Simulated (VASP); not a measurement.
Energy against volume of KTaO3 (cubic perovskite). These are PBEsol GGA, VASP's PBE PAW potentials (set 64) (plane waves; VASP) values and carry that method's errors.

| V (Å³/atom) | E (eV/atom) |
|---|---|
| 11.942 | -8.55040 |
| 12.323 | -8.57583 |
| 12.704 | -8.58405 |
| 13.085 | -8.57766 |
| 13.466 | -8.55895 |

**Question.** Fit a third-order Birch-Murnaghan equation of state.

**Answer.** 
```json
{
  "volume_per_atom": "12.72 Å^3/atom",
  "bulk_modulus": "203 GPa",
  "pressure_derivative_of_the_bulk_modulus": "4.54",
  "lattice_constant_a": "7.543 bohr"
}
```

Measured: bulk modulus 220 GPa (computed value off by -7.8 %), as given by S. Tinte et al., Physical review. B, Condensed matter (1998), arXiv:cond-mat/9809379. The calculation is for a static lattice, while the measured bulk modulus holds thermal and zero-point effects. These usually soften a crystal, so they don't explain why the computed value is the lower one.

The compound is KTaO3 in the cubic perovskite structure.
